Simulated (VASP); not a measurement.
# GdSi2 (P6/mmm) in VASP: further runs

One crystal, GdSi2, is run at these levels: LDA; tasks: single point.

All numbers are computed with VASP 6.6.1; they aren't measurements. Logs are shortened: lines on timing, memory, paths and dates and some standing lists are left out, and cuts for length are marked.

**1. The undisturbed crystal**

The structure is hexagonal, space group P6/mmm (No. 191). Conventional cell: a = 4.059 Å, b = 4.059 Å, c = 4.071 Å, α = 90.00°, β = 90.00°, γ = 120.00°. Around Gd (site symmetry 6/mmm) lie 12 Si at 3.10 Å. Around Si (site symmetry -6m2) lie 3 Si at 2.34 Å.

The cell comes from a database or a generator and needn't be the stable form of this composition.

**2. Single point, LDA, collinear spin, typed start (volume scaled by 0.72, PAW files)**

File INCAR:

```
PREC = Accurate ; ENCUT = 520
EDIFF = 1E-6 ; ISMEAR = -1
SIGMA = 0.05 ; LREAL = False
LASPH = True ; NELM = 150
ALGO = Normal ; ISIF = 2
LWAVE = False ; LCHARG = True
ISPIN = 2 ; MAGMOM = 7 0 0
LORBIT = 11 ; LMAXMIX = 6
GGA = CA ; LELF = True
LVHAR = True ; NBANDS = 24
```

File KPOINTS:

```
Automatic mesh
0
Gamma
  8 8 7
```

File POSCAR:

```
GdSi2
1.0
    3.6382784286      0.0000000000      0.0000000000
   -1.8191392143      3.1508415452      0.0000000000
    0.0000000000      0.0000000000      3.6492045241
Gd Si
1 2
Direct
    0.0000000000      0.0000000000      0.0000000000
    0.6666666667      0.3333333333      0.5000000000
    0.3333333333      0.6666666667      0.5000000000
```

Potentials or basis: VASP PAW PBE potentials, release 64 (Gd, Si).

Started as:

```bash
$ cat potpaw_PBE.64/Gd/POTCAR potpaw_PBE.64/Si/POTCAR > POTCAR
$ mpirun -np 1 vasp_std > vasp.out
```

OUTCAR:

```text
PREC = Accurate
   ENCUT = 520
   EDIFF = 1E-6
   ISMEAR = -1
   LREAL = False
   LASPH = True
   NELM = 150
   ISIF = 2
   ISPIN = 2
   LORBIT = 11
   GGA = CA

 ion  position               nearest neighbor table
   1  0.000  0.000  0.000-   2 2.78   3 2.78   2 2.78   3 2.78   3 2.78   3 2.78   2 2.78   2 2.78
                             2 2.78   2 2.78   3 2.78   3 2.78
   2  0.667  0.333  0.500-   3 2.10   3 2.10   3 2.10   1 2.78   1 2.78   1 2.78   1 2.78   1 2.78
                             1 2.78
   3  0.333  0.667  0.500-   2 2.10   2 2.10   2 2.10   1 2.78   1 2.78   1 2.78   1 2.78   1 2.78
                             1 2.78

  LATTYP: Found a hexagonal cell.
 ALAT       =     3.6382784286
 C/A-ratio  =     1.0030030949

  Lattice vectors:

 A1 = (   3.6382784286,   0.0000000000,   0.0000000000)
 A2 = (  -1.8191392143,   3.1508415452,   0.0000000000)
 A3 = (   0.0000000000,   0.0000000000,   3.6492045241)

Analysis of symmetry for initial positions (statically):
=====================================================================
 Subroutine PRICEL returns:
 Original cell was already a primitive cell.

 Routine SETGRP: Setting up the symmetry group for a
 hexagonal supercell.

 Subroutine GETGRP returns: Found 24 space group operations
 (whereof 24 operations were pure point group operations)
 out of a pool of 24 trial point group operations.

The static configuration has the point symmetry D_6h.

Analysis of symmetry for dynamics (positions and initial velocities):
=====================================================================
 Subroutine PRICEL returns:
 Original cell was already a primitive cell.

 Routine SETGRP: Setting up the symmetry group for a
 hexagonal supercell.

 Subroutine GETGRP returns: Found 24 space group operations
 (whereof 24 operations were pure point group operations)
 out of a pool of 24 trial point group operations.

The dynamic configuration has the point symmetry D_6h.

Analysis of structural, dynamic, and magnetic symmetry:
=====================================================================
 Subroutine PRICEL returns:
 Original cell was already a primitive cell.

 Routine SETGRP: Setting up the symmetry group for a
 hexagonal supercell.

 Subroutine GETGRP returns: Found 24 space group operations
 (whereof 24 operations were pure point group operations)
 out of a pool of 24 trial point group operations.

The overall configuration has the point symmetry D_6h.

 Subroutine INISYM returns: Found 24 space group operations
 (whereof 24 operations are pure point group operations),
 and found     1 'primitive' translations

----------------------------------------------------------------------------------------

                                     Primitive cell

  volume of cell :      41.8332

  direct lattice vectors                    reciprocal lattice vectors
     3.638278429  0.000000000  0.000000000     0.274855270  0.158687764  0.000000000
    -1.819139214  3.150841545  0.000000000     0.000000000  0.317375528  0.000000000
     0.000000000  0.000000000  3.649204524     0.000000000  0.000000000  0.274032325

  length of vectors
     3.638278429  3.638278429  3.649204524     0.317375528  0.317375528  0.274032325

  position of ions in fractional coordinates (direct lattice)
     0.000000000  0.000000000  0.000000000
     0.666666667  0.333333333  0.500000000
     0.333333333  0.666666667  0.500000000

  ion indices of the primitive-cell ions
   primitive index   ion index
                 1           1
                 2           2
                 3           3

----------------------------------------------------------------------------------------

 KPOINTS: Automatic mesh

Automatic generation of k-mesh.
 Grid dimensions read from file:
 generate k-points for:    8    8    7

 Generating k-lattice:

  Cartesian coordinates                     Fractional coordinates (reciprocal lattice)
     0.034356909  0.019835971  0.000000000     0.125000000  0.000000000  0.000000000
     0.000000000  0.039671941  0.000000000     0.000000000  0.125000000  0.000000000
     0.000000000  0.000000000  0.039147475     0.000000000  0.000000000  0.142857143

  Length of vectors
     0.039671941  0.039671941  0.039147475

  Shift w.r.t. Gamma in fractional coordinates (k-lattice)
     0.000000000  0.000000000  0.000000000

 Subroutine IBZKPT returns following result:
 ===========================================

 Found     40 irreducible k-points:

 Following reciprocal coordinates:
            Coordinates               Weight
  0.000000  0.000000  0.000000      1.000000
  0.125000  0.000000  0.000000      6.000000
  0.250000  0.000000  0.000000      6.000000
  0.375000  0.000000  0.000000      6.000000
  0.500000  0.000000  0.000000      3.000000
  0.125000  0.125000  0.000000      6.000000
[... 16 lines left out ...]
  0.250000  0.000000  0.285714     12.000000
  0.375000  0.000000  0.285714     12.000000
 [... further k-points ...]
   k-points           NKPTS =     40   k-points in BZ     NKDIM =     40   number of bands    NBANDS=     24
   number of dos      NEDOS =    301   number of ions     NIONS =      3
   total plane-waves  NPLWV =  21952
   dimension x,y,z NGX =    28 NGY =   28 NGZ =   28
   dimension x,y,z NGXF=    56 NGYF=   56 NGZF=   56
   ions per type =               1   2
   NGX,Y,Z   is equivalent  to a cutoff of  12.79, 12.79, 12.76 a.u.
   NGXF,Y,Z  is equivalent  to a cutoff of  25.59, 25.59, 25.51 a.u.
 SYSTEM =  unknown system
   PREC   = accura    normal or accurate (medium, high low for compatibility)
   ISTART =      0    job   : 0-new  1-cont  2-samecut
   ICHARG =      2    charge: 1-file 2-atom 10-const
   ISPIN  =      2    spin polarized calculation?
   LNONCOLLINEAR =      F non collinear calculations
   LSORBIT =      F    spin-orbit coupling
   LASPH  =      T    aspherical Exc in radial PAW
   ENCUT  =  520.0 eV  38.22 Ry    6.18 a.u.   6.76  6.76  6.79*2*pi/ulx,y,z
   NELM   =    150;   NELMIN=  2; NELMDL= -5     # of ELM steps
   EDIFF  = 0.1E-05   stopping-criterion for ELM
   LREAL  =      F    real-space projection
   EDIFFG = 0.1E-04   stopping-criterion for IOM
   NSW    =      0    number of steps for IOM
   IBRION =     -1    ionic relax: 0-MD 1-quasi-New 2-CG
   NFREE  =      0    steps in history (QN), initial steepest desc. (CG)
   ISIF   =      2    stress and relaxation
   ISYM   =      2    0-nonsym 1-usesym 2-fastsym
   POTIM  = 0.5000    time-step for ionic-motion
   TEBEG  =    0.0;   TEEND  =   0.0 temperature during run
   PSTRESS=    0.0 pullay stress
   NELECT =      26.0000    total number of electrons
   NUPDOWN=      -1.0000    fix difference up-down
   EMIN   =  10.00;   EMAX   =-10.00  energy-range for DOS
   EFERMI =   0.00;   METHOD = LEGACY
   ISMEAR =    -1;   SIGMA  =   0.05  broadening in eV -4-tet -1-fermi 0-gaus
   EFERMI_NEDOS =   21; number of points for ismear=-14 and -15
   IALGO  =     38    algorithm
   IMIX   =      4    mixing-type and parameters
     AMIX     =   0.40;   BMIX     =  1.00
     AMIX_MAG =   1.60;   BMIX_MAG =  1.00
  volume/ion in A,a.u.               =      13.94        94.10
  Fermi-wavevector in a.u.,A,eV,Ry     =   1.397094  2.640125 26.556837  1.951872
  Thomas-Fermi vector in A             =   2.520384
   LORBIT       =     11    0 simple, 1 ext, 2 COOP (PROOUT), +10 PAW based schemes
   GGA     = CA    functional components
   LHFCALC =     F    Hartree Fock is set to
   AEXX    =    0.0000 exact exchange contribution
   IVDW    =     0    specifies the selected vdW correction
   LEPSILON=     F    determine dielectric tensor
   LRPA    =     F    only Hartree local field effects (RPA)
 spin polarized calculation
  energy-cutoff  :      520.00
  volume of cell :       41.83
 maximum number of plane-waves:      1141
 NGX is ok and might be reduce to    28
   NGX = 13   NGY = 13   NGZ = 13

 number of electron      26.0000005 magnetization       6.5075165

 Free energy of the ion-electron system (eV)
  ---------------------------------------------------
  ext. energy  EPLUGINS =         0.00000000
  ---------------------------------------------------
  free energy    TOTEN  =       -23.86474556 eV

  energy without entropy =      -23.85288322  energy(sigma->0) =      -23.85881439

 E-fermi :   9.6519     XC(G=0): -12.5399

 val. band max:        9.6468881254   @ k =   0.2500   0.1250   0.0000
 cond. band min:       9.6808548274   @ k =   0.5000   0.0000   0.0000
 fundamental gap:      0.0339667021
 Fermi energy:         9.6518726903

 spin component 1

 k-point     1 :       0.0000    0.0000    0.0000
  band No.  band energies     occupation
      1     -34.0244      1.00000
      2     -11.9166      1.00000
      3     -11.5907      1.00000
      4     -11.5907      1.00000
      5      -4.1223      1.00000
      6       5.5867      1.00000
[... 16 lines left out ...]
     23      14.6904      0.00000
     24      16.3965      0.00000

 k-point     2 :       0.1250    0.0000    0.0000
  band No.  band energies     occupation
      1     -34.0169      1.00000
      2     -11.8968      1.00000
      3     -11.7287      1.00000
      4     -11.6171      1.00000
      5      -3.8073      1.00000
      6       4.5601      1.00000
[... 16 lines left out ...]
     23      15.2752      0.00000
     24      16.0773      0.00000
[... 565 lines left out ...]
     23      16.5439      0.00000
     24      18.0226      0.00000

 k-point    24 :       0.3750    0.0000    0.2857
  band No.  band energies     occupation
      1     -33.9642      1.00000
      2     -12.2352      1.00000
      3     -12.1588      1.00000
      4     -11.6920      1.00000
      5      -1.5983      1.00000
      6       1.4895      1.00000
[... 16 lines left out ...]
     23      17.6585      0.00000
     24      18.2135      0.00000

 [... further k-points ...]

 spin component 2

 k-point     1 :       0.0000    0.0000    0.0000
  band No.  band energies     occupation
      1     -31.3329      1.00000
      2     -10.0394      1.00000
      3      -9.6315      1.00000
      4      -9.6315      1.00000
      5      -4.0984      1.00000
      6       5.6307      1.00000
[... 16 lines left out ...]
     23      15.2807      0.00000
     24      16.8143      0.00000

 k-point     2 :       0.1250    0.0000    0.0000
  band No.  band energies     occupation
      1     -31.3232      1.00000
      2     -10.0130      1.00000
      3      -9.8255      1.00000
      4      -9.6655      1.00000
      5      -3.7457      1.00000
      6       4.6569      1.00000
[... 16 lines left out ...]
     23      15.8413      0.00000
     24      16.3065      0.00000
[... 565 lines left out ...]
     23      17.1407      0.00000
     24      18.3980      0.00000

 k-point    24 :       0.3750    0.0000    0.2857
  band No.  band energies     occupation
      1     -31.2544      1.00000
      2     -10.4802      1.00000
      3     -10.3532      1.00000
      4      -9.7558      1.00000
      5      -1.4700      1.00000
      6       1.5570      1.00000
[... 16 lines left out ...]
     23      18.1443      0.00000
     24      18.4464      0.00000

 [... further k-points ...]

------------------------ aborting loop because EDIFF is reached ----------------------------------------

  FORCE on cell =-STRESS in cart. coord.  units (eV):
  Direction    XX          YY          ZZ          XY          YZ          ZX
  --------------------------------------------------------------------------------------
  -------------------------------------------------------------------------------------
  Total       15.6543433     15.6543433      8.9922801      0.0000000      0.0000000      0.0000000
  in kB      599.5490756    599.5490756    344.3972787      0.0000000      0.0000000      0.0000000
  external PRESSURE =     514.4984766 kB  Pullay stress =       0.0000000 kB

 VOLUME and BASIS-vectors are now :
 -----------------------------------------------------------------------------
  energy-cutoff  :      520.00
  volume of cell :       41.83
      direct lattice vectors                 reciprocal lattice vectors
     3.638278429  0.000000000  0.000000000     0.274855270  0.158687764  0.000000000
    -1.819139214  3.150841545  0.000000000     0.000000000  0.317375528  0.000000000
     0.000000000  0.000000000  3.649204524     0.000000000  0.000000000  0.274032325

 POSITION                                       TOTAL-FORCE (eV/Angst)
 -----------------------------------------------------------------------------------
      0.00000      0.00000      0.00000        -0.000000      0.000000      0.000000
      1.81914      1.05028      1.82460         0.000000      0.000000      0.000000
     -0.00000      2.10056      1.82460        -0.000000     -0.000000      0.000000
 -----------------------------------------------------------------------------------
    total drift:                               -0.000000      0.000000      0.000000

  FREE ENERGIE OF THE ION-ELECTRON SYSTEM (eV)
  ---------------------------------------------------
  free  energy   TOTEN  =       -23.8647455584 eV

  energy  without entropy=      -23.8528832248  energy(sigma->0) =      -23.85881439

 total charge

# of ion       s       p       d       f       tot
--------------------------------------------------
    1        2.031   5.601   0.869   7.064  15.565
    2        0.764   1.167   0.000   0.000   1.931
    3        0.764   1.167   0.000   0.000   1.931
--------------------------------------------------
tot          3.559   7.936   0.869   7.064  19.428

 magnetization (x)

# of ion       s       p       d       f       tot
--------------------------------------------------
    1       -0.005  -0.058   0.053   6.569   6.559
    2       -0.017  -0.032   0.000   0.000  -0.049
    3       -0.017  -0.032   0.000   0.000  -0.049
--------------------------------------------------
tot         -0.039  -0.121   0.053   6.569   6.461
```

Wall time 1.8 min (1 thread of Intel Xeon 6975P-C (Granite Rapids), shared host); peak memory 0.21 GiB.

What came out:

- Free energy: -23.8647 eV
- Pressure: 51.4 GPa
- Band gap on the k mesh: none (metal or under the smearing width)
- Net moment: 6.51 μB per cell
- Site moments: Gd +6.56; Si -0.05 μB
- Valence electrons inside the program's atomic spheres: Gd 15.56; Si 1.93

Stress tensor (GPa, compression positive):
```
59.95  0.00  0.00
 0.00 59.95  0.00
 0.00  0.00 34.44
```

Caveat: so large a pressure means that the cell lies far from this level's equilibrium, or that cutoff or potentials fall short; the potentials were made for another functional, which shifts forces and pressure; spin-orbit coupling is left out, which moves the levels of the heavy elements; without U or exact exchange the f levels are misplaced, which can shift volumes. The state reached can hang on the start; a lower one may exist.

**3. Single point, LDA, collinear spin, typed start (volume scaled by 0.8, PAW files)**

File INCAR:

```
ALGO     = Normal         # electronic algorithm
EDIFF    = 1E-6           # SCF threshold, eV
ENCUT    = 520            # plane-wave cutoff, eV
GGA      = CA             # functional
ISIF     = 2              # what is computed and relaxed
ISMEAR   = -1             # smearing method
ISPIN    = 2              # spin polarisation
LASPH    = True           # aspherical terms in the spheres
LCHARG   = True           # write CHGCAR
LELF     = True           # ELF
LMAXMIX  = 6              # l up to which the mixer works
LORBIT   = 11             # projections on sites
LREAL    = False          # projectors in reciprocal space
LVHAR    = True         
LWAVE    = False          # write WAVECAR
MAGMOM   = 7 0 0          # initial moments
NBANDS   = 24             # bands
NELM     = 150            # most SCF steps
PREC     = Accurate       # precision mode
SIGMA    = 0.05           # smearing width, eV
```

File KPOINTS:

```
k-points
0
Gamma
  8 8 7
```

File POSCAR:

```
GdSi2
1.0
    3.7683256664      0.0000000000      0.0000000000
   -1.8841628332      3.2634657568      0.0000000000
    0.0000000000      0.0000000000      3.7796423060
Gd Si
1 2
Direct
    0.0000000000      0.0000000000      0.0000000000
    0.6666666667      0.3333333333      0.5000000000
    0.3333333333      0.6666666667      0.5000000000
```

Potentials or basis: VASP PAW PBE potentials, release 64 (Gd, Si).

Started as:

```bash
$ cat potpaw_PBE.64/Gd/POTCAR potpaw_PBE.64/Si/POTCAR > POTCAR
$ mpirun -np 1 vasp_std > vasp.out
```

It took 2.2 min on 1 thread of Intel Xeon 6975P-C (Granite Rapids), shared host; peak memory 0.21 GiB.

The run converged. Its results:

```
Free energy                                           : -24.9424 eV
Pressure                                              : 25.1 GPa
Band gap on the k mesh                                : none (metal or under the smearing width)
Net moment                                            : 6.55 μB per cell
Site moments                                          : Gd +6.60; Si -0.05 μB
Valence electrons inside the program's atomic spheres : Gd 15.44; Si 1.83
```

Stress tensor (GPa, compression positive):
```
29.79  0.00  0.00
 0.00 29.79  0.00
 0.00  0.00 15.73
```

Levels at points of the mesh, in eV from the Fermi level:
Spin up:
```tsv
k point	band 12	band 13	band 14	band 15	band 16	band 17	band 18	band 19	band 20	band 21
(0.00, 0.00, 0.00)	-3.58	-3.58	-3.47	-2.25	-1.69	0.51	1.80	1.80	2.97	2.97
(0.50, 0.00, 0.00)	-3.49	-3.49	-3.20	-3.19	-2.97	1.46	1.56	3.50	3.87	3.97
```
Spin down:
| k point | band 7 | band 8 | band 9 | band 10 | band 11 | band 12 | band 13 | band 14 |
| --- | --- | --- | --- | --- | --- | --- | --- | --- |
| (0.00, 0.00, 0.00) | -3.80 | -2.18 | -1.97 | -0.68 | 0.25 | 0.25 | 0.93 | 0.93 |
| (0.50, 0.00, 0.00) | -4.07 | -3.06 | -3.03 | 0.01 | 0.80 | 0.99 | 1.15 | 1.21 |

Caveat: so large a pressure means that the cell lies far from this level's equilibrium, or that cutoff or potentials fall short; the potentials were made for another functional, which shifts forces and pressure; spin-orbit coupling is left out, which moves the levels of the heavy elements; without U or exact exchange the f levels are misplaced, which can shift volumes. The state reached can hang on the start; a lower one may exist.
